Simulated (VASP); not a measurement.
# NbB2 (P6/mmm) in VASP: single point with PBEsol

Aim: the single point of NbB2 with PBEsol.

Everything below comes from runs of VASP 6.6.1. Logs are shortened: lines on timing, memory, paths and dates and some standing lists are left out, and cuts for length are marked.

**1. The cell of the first run**

Symmetry: P6/mmm, No. 191, hexagonal system. Conventional cell: a = 3.113 Å, b = 3.113 Å, c = 3.265 Å, α = 90.00°, β = 90.00°, γ = 120.00°. Within 3.3 Å of Nb (site symmetry 6/mmm) lie 12 B at 2.43 Å and 8 Nb at 3.11 to 3.27 Å. Within 2.5 Å of B (site symmetry -6m2) lie 3 B at 1.80 Å and 6 Nb at 2.43 Å.

**2. Single point, PBEsol, non-collinear spin, zero start, spin-orbit coupling**

INCAR reads:

```
SYSTEM = NbB2
  ALGO = Normal
  EDIFF = 1E-6
  ENCUT = 520
  GGA = PS
  GGA_COMPAT = .FALSE.
  ISIF = 2
  ISMEAR = 0
  LASPH = .TRUE.
  LCHARG = .FALSE.
  LMAXMIX = 4
  LNONCOLLINEAR = .TRUE.
  LORBIT = 11
  LORBMOM = .TRUE.
  LREAL = .FALSE.
  LSORBIT = .TRUE.
  LWAVE = .FALSE.
  MAGMOM = 0 0 0 0 0 0 0 0 0
  NBANDS = 32
  NELM = 150
  PREC = Accurate
  SIGMA = 0.1
```

KPOINTS reads:

```
k-points
0
G
  15 15 14
  0 0 0
```

POSCAR reads:

```
NbB2
1.0
    3.1125000004      0.0000000000      0.0000000000
   -1.5562500002      2.6955040696      0.0000000000
    0.0000000000      0.0000000000      3.2653000000
Nb B
1 2
Direct
    0.0000000000      0.0000000000      0.0000000000
    0.3333333333      0.6666666667      0.5000000000
    0.6666666667      0.3333333333      0.5000000000
```

Potentials or basis: VASP PAW PBE potentials, release 64 (Nb_sv, B).

Command:

```
cat potpaw_PBE.64/Nb_sv/POTCAR potpaw_PBE.64/B/POTCAR > POTCAR
mpirun -np 1 vasp_ncl > vasp.out
```

OUTCAR:

```text
SYSTEM = NbB2
   EDIFF = 1E-6
   ENCUT = 520
   GGA = PS
   ISIF = 2
   ISMEAR = 0
   LASPH = .TRUE.
   LNONCOLLINEAR = .TRUE.
   LORBIT = 11
   LREAL = .FALSE.
   LSORBIT = .TRUE.
   NELM = 150
   PREC = Accurate

 ion  position               nearest neighbor table
   1  0.000  0.000  0.000-   2 2.43   3 2.43   2 2.43   3 2.43   2 2.43   2 2.43   3 2.43   3 2.43
                             3 2.43   3 2.43   2 2.43   2 2.43
   2  0.333  0.667  0.500-   3 1.80   3 1.80   3 1.80   1 2.43   1 2.43   1 2.43   1 2.43   1 2.43
                             1 2.43
   3  0.667  0.333  0.500-   2 1.80   2 1.80   2 1.80   1 2.43   1 2.43   1 2.43   1 2.43   1 2.43
                             1 2.43

  LATTYP: Found a hexagonal cell.
 ALAT       =     3.1125000004
 C/A-ratio  =     1.0490923693

  Lattice vectors:

 A1 = (   3.1125000004,   0.0000000000,   0.0000000000)
 A2 = (  -1.5562500002,   2.6955040696,   0.0000000000)
 A3 = (   0.0000000000,   0.0000000000,   3.2653000000)

Analysis of symmetry for initial positions (statically):
=====================================================================
 Subroutine PRICEL returns:
 Original cell was already a primitive cell.

 Routine SETGRP: Setting up the symmetry group for a
 hexagonal supercell.

 Subroutine GETGRP returns: Found 24 space group operations
 (whereof 24 operations were pure point group operations)
 out of a pool of 24 trial point group operations.

The static configuration has the point symmetry D_6h.

Analysis of symmetry for dynamics (positions and initial velocities):
=====================================================================
 Subroutine PRICEL returns:
 Original cell was already a primitive cell.

 Routine SETGRP: Setting up the symmetry group for a
 hexagonal supercell.

 Subroutine GETGRP returns: Found 24 space group operations
 (whereof 24 operations were pure point group operations)
 out of a pool of 24 trial point group operations.

The dynamic configuration has the point symmetry D_6h.

Analysis of structural, dynamic, and magnetic symmetry:
=====================================================================
 Subroutine PRICEL returns:
 Original cell was already a primitive cell.

 Routine SETGRP: Setting up the symmetry group for a
 hexagonal supercell.

 Subroutine GETGRP returns: Found 24 space group operations
 (whereof 24 operations were pure point group operations)
 out of a pool of 24 trial point group operations.

The overall configuration has the point symmetry D_6h.

 Subroutine INISYM returns: Found 24 space group operations
 (whereof 24 operations are pure point group operations),
 and found     1 'primitive' translations

----------------------------------------------------------------------------------------

                                     Primitive cell

  volume of cell :      27.3951

  direct lattice vectors                    reciprocal lattice vectors
     3.112500000  0.000000000  0.000000000     0.321285141  0.185494062  0.000000000
    -1.556250000  2.695504070  0.000000000     0.000000000  0.370988125  0.000000000
     0.000000000  0.000000000  3.265300000     0.000000000  0.000000000  0.306250574

  length of vectors
     3.112500000  3.112500000  3.265300000     0.370988125  0.370988125  0.306250574

  position of ions in fractional coordinates (direct lattice)
     0.000000000  0.000000000  0.000000000
     0.333333333  0.666666667  0.500000000
     0.666666667  0.333333333  0.500000000

  ion indices of the primitive-cell ions
   primitive index   ion index
                 1           1
                 2           2
                 3           3

----------------------------------------------------------------------------------------

 KPOINTS: k-points

Automatic generation of k-mesh.
 Grid dimensions read from file:
 generate k-points for:   15   15   14

 Generating k-lattice:
[... 103 lines left out ...]

 number of electron      18.9999999 magnetization       0.0000000      0.0000000      0.0000000

 number of electron      18.9999999 magnetization      -0.0000000     -0.0000000     -0.0000000

 Free energy of the ion-electron system (eV)
  ---------------------------------------------------
  ext. energy  EPLUGINS =         0.00000000
  ---------------------------------------------------
  free energy    TOTEN  =       -27.48788954 eV

  energy without entropy =      -27.48246081  energy(sigma->0) =      -27.48517517

 E-fermi :  12.6144     XC(G=0): -13.2218

 val. band max:       12.6052742948   @ k =   0.2000   0.0000   0.2857
 cond. band min:      12.6250540138   @ k =   0.0667   0.0667   0.5000
 fundamental gap:      0.0197797190
 Fermi energy:        12.6143921210

 k-point     1 :       0.0000    0.0000    0.0000
  band No.  band energies     occupation
      1     -43.0348      1.00000
      2     -43.0348      1.00000
      3     -20.3577      1.00000
      4     -20.3577      1.00000
      5     -18.4041      1.00000
      6     -18.4041      1.00000
[... 805 lines left out ...]
     30      21.0855      0.00000
     31      21.7422      0.00000

 [... further k-points ...]

 [bands above 31 left out]

------------------------ aborting loop because EDIFF is reached ----------------------------------------

  FORCE on cell =-STRESS in cart. coord.  units (eV):
  Direction    XX          YY          ZZ          XY          YZ          ZX
  --------------------------------------------------------------------------------------
  -------------------------------------------------------------------------------------
  Total       -0.4796143     -0.4796143      0.2188787      0.0000000     -0.0000000      0.0000000
  in kB      -28.0498312    -28.0498312     12.8009360      0.0000000     -0.0000000      0.0000000
  external PRESSURE =     -14.4329088 kB  Pullay stress =       0.0000000 kB

 VOLUME and BASIS-vectors are now :
 -----------------------------------------------------------------------------
  energy-cutoff  :      520.00
  volume of cell :       27.40
      direct lattice vectors                 reciprocal lattice vectors
     3.112500000  0.000000000  0.000000000     0.321285141  0.185494062  0.000000000
    -1.556250000  2.695504070  0.000000000     0.000000000  0.370988125  0.000000000
     0.000000000  0.000000000  3.265300000     0.000000000  0.000000000  0.306250574

 POSITION                                       TOTAL-FORCE (eV/Angst)
 -----------------------------------------------------------------------------------
      0.00000      0.00000      0.00000        -0.000000      0.000000      0.000000
     -0.00000      1.79700      1.63265        -0.000000      0.000000      0.000000
      1.55625      0.89850      1.63265         0.000000     -0.000000     -0.000000
 -----------------------------------------------------------------------------------
    total drift:                               -0.000000      0.000000     -0.000000

  FREE ENERGIE OF THE ION-ELECTRON SYSTEM (eV)
  ---------------------------------------------------
  free  energy   TOTEN  =       -27.4878895417 eV

  energy  without entropy=      -27.4824608069  energy(sigma->0) =      -27.48517517

 orbital moment (x)

 # of ion     p       d       tot
 ----------------------------------------
  1        -0.000   0.000   0.000
  2         0.000   0.000   0.000
  3         0.000   0.000   0.000
 ----------------------------------------
            0.000   0.000   0.000

 orbital moment (y)

 # of ion     p       d       tot
 ----------------------------------------
  1         0.000   0.000   0.000
  2        -0.000   0.000  -0.000
  3        -0.000   0.000  -0.000
 ----------------------------------------
           -0.000   0.000  -0.000

 orbital moment (z)

 # of ion     p       d       tot
 ----------------------------------------
  1         0.000   0.000   0.000
  2         0.000   0.000   0.000
  3         0.000   0.000   0.000
 ----------------------------------------
            0.000   0.000   0.000

 Spin-Orbit-Coupling matrix elements

 Ion:    1  E_soc:     -0.1677814
 l=   1
     0.0000000    -0.0262651    -0.0263840
    -0.0262651     0.0000000    -0.0262651
    -0.0263840    -0.0262651     0.0000000
 l=   2
     0.0000000    -0.0003308     0.0000000    -0.0003308    -0.0015058
    -0.0003308     0.0000000    -0.0009264    -0.0002947    -0.0003308
     0.0000000    -0.0009264     0.0000000    -0.0009264     0.0000000
    -0.0003308    -0.0002947    -0.0009264     0.0000000    -0.0003308
    -0.0015058    -0.0003308     0.0000000    -0.0003308     0.0000000
 l=   3
     0.0000000     0.0000000     0.0000000     0.0000000     0.0000000     0.0000000     0.0000000
     0.0000000     0.0000000     0.0000000     0.0000000     0.0000000     0.0000000     0.0000000
     0.0000000     0.0000000     0.0000000     0.0000000     0.0000000     0.0000000     0.0000000
     0.0000000     0.0000000     0.0000000     0.0000000     0.0000000     0.0000000     0.0000000
[... 29 lines left out ...]
 l=   2
     0.0000000     0.0000000     0.0000000     0.0000000     0.0000000
     0.0000000     0.0000000     0.0000000     0.0000000     0.0000000
     0.0000000     0.0000000     0.0000000     0.0000000     0.0000000
     0.0000000     0.0000000     0.0000000     0.0000000     0.0000000
     0.0000000     0.0000000     0.0000000     0.0000000     0.0000000
 l=   3
     0.0000000     0.0000000     0.0000000     0.0000000     0.0000000     0.0000000     0.0000000
     0.0000000     0.0000000     0.0000000     0.0000000     0.0000000     0.0000000     0.0000000
     0.0000000     0.0000000     0.0000000     0.0000000     0.0000000     0.0000000     0.0000000
     0.0000000     0.0000000     0.0000000     0.0000000     0.0000000     0.0000000     0.0000000
     0.0000000     0.0000000     0.0000000     0.0000000     0.0000000     0.0000000     0.0000000
     0.0000000     0.0000000     0.0000000     0.0000000     0.0000000     0.0000000     0.0000000
     0.0000000     0.0000000     0.0000000     0.0000000     0.0000000     0.0000000     0.0000000

 total charge

# of ion       s       p       d       tot
------------------------------------------
    1        2.152   6.058   2.578  10.789
    2        0.662   1.293   0.000   1.955
    3        0.662   1.293   0.000   1.955
--------------------------------------------------
tot          3.477   8.643   2.578  14.699

 magnetization (x)

# of ion       s       p       d       tot
------------------------------------------
    1        0.000   0.000   0.000   0.000
    2       -0.000   0.000   0.000  -0.000
    3       -0.000   0.000   0.000  -0.000
--------------------------------------------------
tot         -0.000   0.000   0.000  -0.000

 magnetization (y)

# of ion       s       p       d       tot
------------------------------------------
    1       -0.000   0.000   0.000  -0.000
    2       -0.000   0.000   0.000  -0.000
    3        0.000   0.000   0.000   0.000
--------------------------------------------------
tot         -0.000   0.000   0.000   0.000

 magnetization (z)

# of ion       s       p       d       tot
------------------------------------------
    1        0.000   0.000   0.000   0.000
    2        0.000   0.000   0.000   0.000
    3        0.000   0.000   0.000   0.000
--------------------------------------------------
tot          0.000   0.000   0.000   0.000
```

Wall time 3 min (1 thread of Intel Xeon Platinum 8488C (Sapphire Rapids), shared host); peak memory 0.39 GiB.

What came out:

```yaml
Free_energy: -27.4879 eV
Pressure: -1.4 GPa
Net_moment: 0.00 μB per cell
Valence_electrons_inside_the_program's_atomic_spheres: Nb 10.79; B 1.96
```

Moments on the atoms (μB; x, y, z):
```
Nb  0.00 0.00 0.00
B   0.00 0.00 0.00
B   0.00 0.00 0.00
```

Caveat: the PAW data sets were made with another functional, which shifts forces and pressure a little.
